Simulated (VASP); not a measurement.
# SnF4 (I4/mmm) in VASP: single point with r2SCAN

Aim: the single point of SnF4 with r2SCAN.

All numbers are computed with VASP 6.6.1; they aren't measurements. Logs are shortened: lines on timing, memory, paths and dates and some standing lists are left out, and cuts for length are marked.

## Step 1: The cell of the first run

Symmetry: I4/mmm, No. 139, tetragonal system. The conventional cell has a = 4.050 Å, b = 4.050 Å, c = 8.128 Å, α = 90.00°, β = 90.00°, γ = 90.00°. Sn (site symmetry 4/mmm) has 6 F at 1.93 to 2.02 Å within 2.6 Å. Within 2.6 Å of F (site symmetry 4mm) lie 1 Sn at 1.93 Å. Within 3.0 Å of F (site symmetry mmm) lie 2 Sn at 2.02 Å and 12 F at 2.79 to 2.94 Å.

## Step 2: Single point, r2SCAN (strain +0.000 along x and y, +0.025 along z)

Input file POSCAR:

```
SnF4
1.0
   -2.0250000000      2.0250000000      4.0641250000
    2.0250000000     -2.0250000000      4.0641250000
    2.0250000000      2.0250000000     -4.0641250000
Sn F
1 4
Direct
    0.0000000000      0.0000000000      0.0000000000
    0.2370000000      0.2370000000      0.0000000000
    0.7630000000      0.7630000000      0.0000000000
    0.5000000000      0.0000000000      0.5000000000
    0.0000000000      0.5000000000      0.5000000000
```

Input file INCAR.step1:

```
PREC = Accurate
ENCUT = 520
ISMEAR = 0
SIGMA = 0.05
LREAL = False
LASPH = True
NELM = 60
NBANDS = 29
GGA = PE
ALGO = Normal
EDIFF = 1E-4
LWAVE = True
LCHARG = False
```

Input file INCAR.step2:

```
PREC = Accurate
ENCUT = 520
EDIFF = 1E-6
ISMEAR = 0
SIGMA = 0.05
LREAL = False
LASPH = True
NELM = 60
ALGO = Normal
ISIF = 2
LWAVE = False
LCHARG = False
METAGGA = R2SCAN
LMIXTAU = True
NBANDS = 29
ISTART = 1
```

Input file KPOINTS:

```
regular mesh
0
Gamma
  8 8 8
```

Potentials or basis: VASP PAW PBE potentials, release 64 (Sn_d, F).

The run is started by

```console
$ cat potpaw_PBE.64/Sn_d/POTCAR potpaw_PBE.64/F/POTCAR > POTCAR
$ cp INCAR.step1 INCAR
$ mpirun -np 1 vasp_std > vasp.out
$ cp INCAR.step2 INCAR
$ mpirun -np 1 vasp_std > vasp.out
```

OUTCAR:

```text
PREC = Accurate
   ENCUT = 520
   EDIFF = 1E-6
   ISMEAR = 0
   LREAL = False
   LASPH = True
   NELM = 60
   ISIF = 2
   METAGGA = R2SCAN
   ISTART = 1

 ion  position               nearest neighbor table
   1  0.000  0.000  0.000-   2 1.93   3 1.93   4 2.02   5 2.02   5 2.02   4 2.02
   2  0.237  0.237  0.000-   1 1.93
   3  0.763  0.763  0.000-   1 1.93
   4  0.500  0.000  0.500-   1 2.02   1 2.02
   5  0.000  0.500  0.500-   1 2.02   1 2.02

  LATTYP: Found a body centered tetragonal cell.
 ALAT       =     4.0500000000
 C/A-ratio  =     2.0069753086

  Lattice vectors:

 A1 = (  -2.0250000000,   2.0250000000,   4.0641250000)
 A2 = (   2.0250000000,  -2.0250000000,   4.0641250000)
 A3 = (   2.0250000000,   2.0250000000,  -4.0641250000)

Analysis of symmetry for initial positions (statically):
=====================================================================
 Subroutine PRICEL returns:
 Original cell was already a primitive cell.

 Routine SETGRP: Setting up the symmetry group for a
 body centered tetragonal supercell.

 Subroutine GETGRP returns: Found 16 space group operations
 (whereof 16 operations were pure point group operations)
 out of a pool of 16 trial point group operations.

The static configuration has the point symmetry D_4h.

Analysis of symmetry for dynamics (positions and initial velocities):
=====================================================================
 Subroutine PRICEL returns:
 Original cell was already a primitive cell.

 Routine SETGRP: Setting up the symmetry group for a
 body centered tetragonal supercell.

 Subroutine GETGRP returns: Found 16 space group operations
 (whereof 16 operations were pure point group operations)
 out of a pool of 16 trial point group operations.

The dynamic configuration has the point symmetry D_4h.

 Subroutine INISYM returns: Found 16 space group operations
 (whereof 16 operations are pure point group operations),
 and found     1 'primitive' translations

----------------------------------------------------------------------------------------

                                     Primitive cell

  volume of cell :      66.6618

  direct lattice vectors                    reciprocal lattice vectors
    -2.025000000  2.025000000  4.064125000     0.000000000  0.246913580  0.123027712
     2.025000000 -2.025000000  4.064125000     0.246913580  0.000000000  0.123027712
     2.025000000  2.025000000 -4.064125000     0.246913580  0.246913580  0.000000000

  length of vectors
     4.971756432  4.971756432  4.971756432     0.275866152  0.275866152  0.349188534

  position of ions in fractional coordinates (direct lattice)
     0.000000000  0.000000000  0.000000000
     0.237000000  0.237000000  0.000000000
     0.763000000  0.763000000  0.000000000
     0.500000000  0.000000000  0.500000000
     0.000000000  0.500000000  0.500000000

  ion indices of the primitive-cell ions
   primitive index   ion index
                 1           1
                 2           2
                 3           3
                 4           4
                 5           5

----------------------------------------------------------------------------------------

 KPOINTS: regular mesh

Automatic generation of k-mesh.
 Grid dimensions read from file:
 generate k-points for:    8    8    8

 Generating k-lattice:

  Cartesian coordinates                     Fractional coordinates (reciprocal lattice)
     0.000000000  0.030864198  0.015378464     0.125000000 -0.000000000  0.000000000
     0.030864198  0.000000000  0.015378464    -0.000000000  0.125000000  0.000000000
     0.030864198  0.030864198  0.000000000     0.000000000  0.000000000  0.125000000

  Length of vectors
     0.034483269  0.034483269  0.043648567

  Shift w.r.t. Gamma in fractional coordinates (k-lattice)
     0.000000000  0.000000000  0.000000000

 Subroutine IBZKPT returns following result:
 ===========================================

 Found     59 irreducible k-points:

 Following reciprocal coordinates:
            Coordinates               Weight
  0.000000  0.000000  0.000000      1.000000
  0.125000  0.000000 -0.000000      8.000000
  0.250000  0.000000 -0.000000      8.000000
  0.375000  0.000000  0.000000      8.000000
  0.500000  0.000000 -0.000000      4.000000
  0.125000  0.125000 -0.000000      8.000000
[... 16 lines left out ...]
  0.250000  0.125000  0.125000     16.000000
  0.375000  0.125000  0.125000      8.000000
 [... further k-points ...]
   k-points           NKPTS =     59   k-points in BZ     NKDIM =     59   number of bands    NBANDS=     29
   number of dos      NEDOS =    301   number of ions     NIONS =      5
   total plane-waves  NPLWV =  64000
   dimension x,y,z NGX =    40 NGY =   40 NGZ =   40
   dimension x,y,z NGXF=    80 NGYF=   80 NGZF=   80
   ions per type =               1   4
   NGX,Y,Z   is equivalent  to a cutoff of  13.38, 13.38, 13.38 a.u.
   NGXF,Y,Z  is equivalent  to a cutoff of  26.75, 26.75, 26.75 a.u.
 SYSTEM =  unknown system
   PREC   = accura    normal or accurate (medium, high low for compatibility)
   ISTART =      1    job   : 0-new  1-cont  2-samecut
   ICHARG =      0    charge: 1-file 2-atom 10-const
   ISPIN  =      1    spin polarized calculation?
   LNONCOLLINEAR =      F non collinear calculations
   LSORBIT =      F    spin-orbit coupling
   LASPH  =      T    aspherical Exc in radial PAW
   ENCUT  =  520.0 eV  38.22 Ry    6.18 a.u.   9.24  9.24  9.24*2*pi/ulx,y,z
   NELM   =     60;   NELMIN=  2; NELMDL=  0     # of ELM steps
   EDIFF  = 0.1E-05   stopping-criterion for ELM
   LREAL  =      F    real-space projection
   EDIFFG = 0.1E-04   stopping-criterion for IOM
   NSW    =      0    number of steps for IOM
   IBRION =     -1    ionic relax: 0-MD 1-quasi-New 2-CG
   NFREE  =      0    steps in history (QN), initial steepest desc. (CG)
   ISIF   =      2    stress and relaxation
   ISYM   =      2    0-nonsym 1-usesym 2-fastsym
   POTIM  = 0.5000    time-step for ionic-motion
   TEBEG  =    0.0;   TEEND  =   0.0 temperature during run
   PSTRESS=    0.0 pullay stress
   NELECT =      42.0000    total number of electrons
   NUPDOWN=      -1.0000    fix difference up-down
   EMIN   =  10.00;   EMAX   =-10.00  energy-range for DOS
   EFERMI =   0.00;   METHOD = LEGACY
   ISMEAR =     0;   SIGMA  =   0.05  broadening in eV -4-tet -1-fermi 0-gaus
   EFERMI_NEDOS =   21; number of points for ismear=-14 and -15
   IALGO  =     38    algorithm
   IMIX   =      4    mixing-type and parameters
     AMIX     =   0.40;   BMIX     =  1.00
     AMIX_MAG =   1.60;   BMIX_MAG =  1.00
  volume/ion in A,a.u.               =      13.33        89.97
  Fermi-wavevector in a.u.,A,eV,Ry     =   1.403456  2.652148 26.799254  1.969690
  Thomas-Fermi vector in A             =   2.526116
   LORBIT       =      0    0 simple, 1 ext, 2 COOP (PROOUT), +10 PAW based schemes
   METAGGA = R2SCAN    functional components
   LHFCALC =     F    Hartree Fock is set to
   AEXX    =    0.0000 exact exchange contribution
   IVDW    =     0    specifies the selected vdW correction
   LEPSILON=     F    determine dielectric tensor
   LRPA    =     F    only Hartree local field effects (RPA)
 non-spin polarized calculation
 Gauss-broadening in eV      SIGMA  =   0.05
  energy-cutoff  :      520.00
  volume of cell :       66.66
 maximum number of plane-waves:      1811
 NGX is ok and might be reduce to    40
   NGX = 19   NGY = 19   NGZ = 19

 number of electron      41.9999993 magnetization

 Free energy of the ion-electron system (eV)
  ---------------------------------------------------
  ext. energy  EPLUGINS =         0.00000000
  ---------------------------------------------------
  free energy    TOTEN  =       -50.04553647 eV

  energy without entropy =      -50.04553647  energy(sigma->0) =      -50.04553647

 E-fermi :  -0.3591     XC(G=0): -10.2079

 val. band max:       -0.5664409305   @ k =   0.5000   0.5000  -0.0000
 cond. band min:       3.1797025618   @ k =   0.0000   0.0000   0.0000
 fundamental gap:      3.7461434922
 Fermi energy:        -0.3590789526

 k-point     1 :       0.0000    0.0000    0.0000
  band No.  band energies     occupation
      1     -24.3397      2.00000
      2     -24.2893      2.00000
      3     -22.8976      2.00000
      4     -21.5274      2.00000
      5     -20.4153      2.00000
      6     -20.2378      2.00000
[... 21 lines left out ...]
     28      16.1985      0.00000
     29      16.5504      0.00000

 k-point     2 :       0.1250    0.0000   -0.0000
  band No.  band energies     occupation
      1     -24.3219      2.00000
      2     -24.2281      2.00000
      3     -22.8830      2.00000
      4     -21.5482      2.00000
      5     -20.4180      2.00000
      6     -20.2403      2.00000
[... 21 lines left out ...]
     28      15.9974      0.00000
     29      16.5852      0.00000

 k-point     3 :       0.2500    0.0000   -0.0000
  band No.  band energies     occupation
      1     -24.3151      2.00000
      2     -24.0265      2.00000
      3     -22.8470      2.00000
      4     -21.6012      2.00000
      5     -20.4247      2.00000
      6     -20.2467      2.00000
[... 21 lines left out ...]
     28      15.9839      0.00000
     29      16.6784      0.00000

 k-point     4 :       0.3750    0.0000    0.0000
  band No.  band energies     occupation
      1     -24.3125      2.00000
      2     -23.7840      2.00000
      3     -22.8101      2.00000
      4     -21.6581      2.00000
      5     -20.4313      2.00000
      6     -20.2534      2.00000
[... 21 lines left out ...]
     28      16.3284      0.00000
     29      16.7863      0.00000

 k-point     5 :       0.5000    0.0000   -0.0000
  band No.  band energies     occupation
      1     -24.3116      2.00000
      2     -23.6674      2.00000
      3     -22.7956      2.00000
      4     -21.6833      2.00000
      5     -20.4340      2.00000
      6     -20.2617      2.00000
[... 21 lines left out ...]
     28      16.6486      0.00000
     29      16.8344      0.00000
[... 510 lines left out ...]
     28      16.2837      0.00000
     29      16.3428      0.00000

 k-point    22 :       0.1250    0.1250    0.1250
  band No.  band energies     occupation
      1     -24.0523      2.00000
      2     -24.0007      2.00000
      3     -22.8330      2.00000
      4     -21.6246      2.00000
      5     -20.4343      2.00000
      6     -20.2472      2.00000
[... 21 lines left out ...]
     28      15.7294      0.00000
     29      16.6412      0.00000

 k-point    23 :       0.2500    0.1250    0.1250
  band No.  band energies     occupation
      1     -24.0269      2.00000
      2     -23.7797      2.00000
      3     -22.8081      2.00000
      4     -21.6645      2.00000
      5     -20.4409      2.00000
      6     -20.3133      2.00000
[... 21 lines left out ...]
     28      15.8544      0.00000
     29      16.9303      0.00000

 k-point    24 :       0.3750    0.1250    0.1250
  band No.  band energies     occupation
      1     -24.0254      2.00000
      2     -23.6627      2.00000
      3     -22.7993      2.00000
      4     -21.6820      2.00000
      5     -20.4615      2.00000
      6     -20.4436      2.00000
[... 21 lines left out ...]
     28      16.0736      0.00000
     29      17.0065      0.00000

 [... further k-points ...]

------------------------ aborting loop because EDIFF is reached ----------------------------------------

  FORCE on cell =-STRESS in cart. coord.  units (eV):
  Direction    XX          YY          ZZ          XY          YZ          ZX
  --------------------------------------------------------------------------------------
  -------------------------------------------------------------------------------------
  Total        0.8813286      0.8813286     -3.0570480      0.0000000      0.0000000      0.0000000
  in kB       21.1822131     21.1822131    -73.4743477      0.0000000      0.0000000      0.0000000
  external PRESSURE =     -10.3699738 kB  Pullay stress =       0.0000000 kB

 VOLUME and BASIS-vectors are now :
 -----------------------------------------------------------------------------
  energy-cutoff  :      520.00
  volume of cell :       66.66
      direct lattice vectors                 reciprocal lattice vectors
    -2.025000000  2.025000000  4.064125000     0.000000000  0.246913580  0.123027712
     2.025000000 -2.025000000  4.064125000     0.246913580  0.000000000  0.123027712
     2.025000000  2.025000000 -4.064125000     0.246913580  0.246913580  0.000000000

 POSITION                                       TOTAL-FORCE (eV/Angst)
 -----------------------------------------------------------------------------------
      0.00000      0.00000      0.00000        -0.000000     -0.000000     -0.000000
      0.00000      0.00000      1.92640         0.000000      0.000000     -0.588441
      0.00000      0.00000      6.20185         0.000000      0.000000      0.588441
      0.00000      2.02500      0.00000        -0.000000     -0.000000     -0.000000
      2.02500      0.00000      0.00000        -0.000000     -0.000000     -0.000000
 -----------------------------------------------------------------------------------
    total drift:                                0.000000      0.000000     -0.000000

  FREE ENERGIE OF THE ION-ELECTRON SYSTEM (eV)
  ---------------------------------------------------
  free  energy   TOTEN  =       -50.0455364678 eV

  energy  without entropy=      -50.0455364678  energy(sigma->0) =      -50.04553647
```

It took 10 min on 1 thread of Intel Xeon Platinum 8259CL at 2.50GHz (Skylake/Cascade Lake), shared host; peak memory 0.31 GiB.

Results:

```
Free energy            : -50.0455 eV
Pressure               : -1.0 GPa
Largest force          : 0.588 eV/Å
Band gap on the k mesh : 3.75 eV (least direct gap 3.97 eV)
```

Forces in eV/Å, atoms in the order of the input:
```
Sn   0.000  0.000  0.000
F    0.000  0.000 -0.588
F    0.000  0.000  0.588
F    0.000  0.000  0.000
F    0.000  0.000  0.000
```

Levels at points of the mesh, in eV from the valence-band top:
| k point | band 17 | band 18 | band 19 | band 20 | band 21 | band 22 | band 23 | band 24 | band 25 | band 26 |
| --- | --- | --- | --- | --- | --- | --- | --- | --- | --- | --- |
| (0.00, 0.00, 0.00) | -1.43 | -1.22 | -1.22 | -0.23 | -0.23 | 3.75 | 12.20 | 13.56 | 13.56 | 14.50 |
| (0.50, 0.00, 0.00) | -1.40 | -0.84 | -0.75 | -0.65 | -0.57 | 6.45 | 10.04 | 12.46 | 13.13 | 14.71 |
| (0.50, 0.50, 0.00) | -1.78 | -1.09 | -0.82 | -0.23 | 0.00 | 8.32 | 9.51 | 10.08 | 11.77 | 14.52 |
| (0.50, 0.50, 0.50) | -2.13 | -1.11 | -1.11 | -0.16 | -0.16 | 4.88 | 10.95 | 13.02 | 14.08 | 14.08 |

Caveat: the cell differs from its parent crystal (strain +0.000 along x and y, +0.025 along z); the PAW data sets were made with another functional, which shifts forces and pressure a little; spin-orbit coupling is left out, which moves the levels of the heavy elements. A k mesh can miss the band edges.
